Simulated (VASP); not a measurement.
# Settings for Ta: self-consistent run

Ta, I4/mmm (no. 139), 1 atom in the cell. PBEsol, spin-orbit coupling; PAW potentials Ta_pv (PBE set). VASP 6.6.1.

Wanted: stress within 0.2 GPa.

What the run is for: stress; Accuracy asked: standard.

POSCAR:
```
Ta
1.0
    0.0000000000      2.1100000000      2.0889000000
    2.1100000000      0.0000000000      2.0889000000
    2.1100000000      2.1100000000      0.0000000000
Ta
1
Direct
    0.0000000000      0.0000000000      0.0000000000
```

The series start from Plane-wave cutoff (eV): 290; Smearing width (eV): 0.1; k-point mesh: 15 × 15 × 15; Precision mode (PREC): Accurate; Electronic threshold (eV): 1e-6; Delay and inner steps: defaults. Each series keeps the choices made before it, and each single choice may use up half of a tolerance.

## Plane-wave cutoff (eV)

| Plane-wave cutoff (eV) | Stress, largest deviation (GPa) | SCF iterations | Time (s) |
|---|---|---|---|
| 220 | 1.06 | 12 | 29 |
| 260 | 0.67 | 12 | 38 |
| 290 | 0.66 | 11 | 46 |
| 340 | 0.30 | 11 | 72 |
| 400 | 0.07 | 11 | 90 |
| 500 | 0.02 | 11 | 114 |
| 550 (reference) | 0.00 | 11 | 115 |

Chosen: 400, the loosest value from which every tighter one stays within half of the tolerance.

## Smearing width (eV)

| Smearing width (eV) | Stress, largest deviation (GPa) | SCF iterations | Time (s) |
|---|---|---|---|
| 0.4 | 0.50 | 11 | 91 |
| 0.3 | 0.52 | 11 | 98 |
| 0.2 | 0.55 | 11 | 90 |
| 0.15 | 0.54 | 11 | 93 |
| 0.1 | 0.41 | 11 | 90 |
| 0.05 (reference) | 0.00 | 11 | 86 |

Chosen: 0.05; the next looser run is off by more than half of the tolerance, so convergence isn't shown beyond this value.

These runs use the 15 × 15 × 15 mesh.

## k-point mesh

| k-point mesh | Stress, largest deviation (GPa) | SCF iterations | Time (s) |
|---|---|---|---|
| 5 × 5 × 5 | 3.55 | 11 | 8.8 |
| 6 × 6 × 6 | 1.37 | 11 | 12 |
| 8 × 8 × 8 | 2.15 | 11 | 27 |
| 10 × 10 × 10 | 0.65 | 11 | 38 |
| 12 × 12 × 12 | 0.31 | 11 | 56 |
| 15 × 15 × 15 | 0.21 | 11 | 86 |
| 18 × 18 × 18 | 0.96 | 11 | 175 |
| 21 × 21 × 21 (reference) | 0.00 | 11 | 254 |

Chosen: 21 × 21 × 21; the next looser run is off by more than half of the tolerance, so convergence isn't shown beyond this value.

## Precision mode (PREC)

| Precision mode (PREC) | Stress, largest deviation (GPa) | SCF iterations | Time (s) |
|---|---|---|---|
| Low | 0.01 | 11 | 96 |
| Normal | 0.00 | 11 | 94 |
| Accurate (reference) | 0.00 | 11 | 254 |

Chosen: Low.

## Electronic threshold (eV)

| Electronic threshold (eV) | Stress, largest deviation (GPa) | SCF iterations | Time (s) |
|---|---|---|---|
| 0.001 | 0.16 | 10 | 78 |
| 0.0001 | 0.20 | 10 | 87 |
| 1e-5 | 0.23 | 10 | 86 |
| 1e-6 | 0.04 | 11 | 96 |
| 1e-7 | 0.01 | 12 | 116 |
| 1e-8 (reference) | 0.00 | 13 | 110 |

Chosen: 1e-6.

## Delay and inner steps

| Delay and inner steps | Stress, largest deviation (GPa) | SCF iterations | Time (s) |
|---|---|---|---|
| defaults | 0.00 | 11 | 96 |
| NELMDL=-2 | 0.06 | 9 | 84 |
| NELMDL=-8 | 0.00 | 14 | 113 |
| NELMDL=-12 | 0.00 | 18 | 140 |
| NRMM=2 | 0.00 | 11 | 88 |
| NRMM=6 | 0.00 | 11 | 93 |
| WEIMIN=0.001 | 0.00 | 11 | 94 |

Chosen: defaults; no other choice that stays within half of the tolerance saves 30 % of the time.

## All choices together

| Input | Stress, largest deviation (GPa) | Time (s) |
|---|---|---|
| the program's defaults (naive) | 1.89 | 2.6 |
| chosen settings | 0.02 | 96 |
| reference settings throughout | 0.00 | 359 |

The chosen settings stay within the tolerance of the reference run, but the reference itself isn't shown to be converged in: Smearing width (eV), k-point mesh.

Values of the reference run: Stress: -4.398, 0, 0, 0, -4.398, 0, 0, 0, -4.998 GPa.

## The input

INCAR:
```
GGA = PS ; LSORBIT = True
MAGMOM = 0 0 0 ; LORBIT = 11
ISMEAR = 1 ; SIGMA = 0.05
LWAVE = False ; LCHARG = False
ISIF = 2 ; PREC = Low
LASPH = True ; LREAL = False
ALGO = Normal ; EDIFF = 1E-6
NELM = 200 ; GGA_COMPAT = False
ENCUT = 400 ; LMAXMIX = 4
```

KPOINTS:
```
Automatic mesh
0
Gamma
  21 21 21
  0 0 0
```

Commands:
```
cat potpaw_PBE.64/Ta_pv/POTCAR > POTCAR
mpirun -np 1 vasp_ncl > vasp.out
```

The chosen input took VASP 6.6.1 96 s on 1 core (Intel Xeon Platinum 8259CL @ 2.50GHz (Skylake/Cascade Lake)), a shared host.

## An input that fails: too few electronic steps

The electronic loop stops at its limit of 5 steps.

Changes against the starting input:
```
- NELM = 200
+ NELM = 5
```
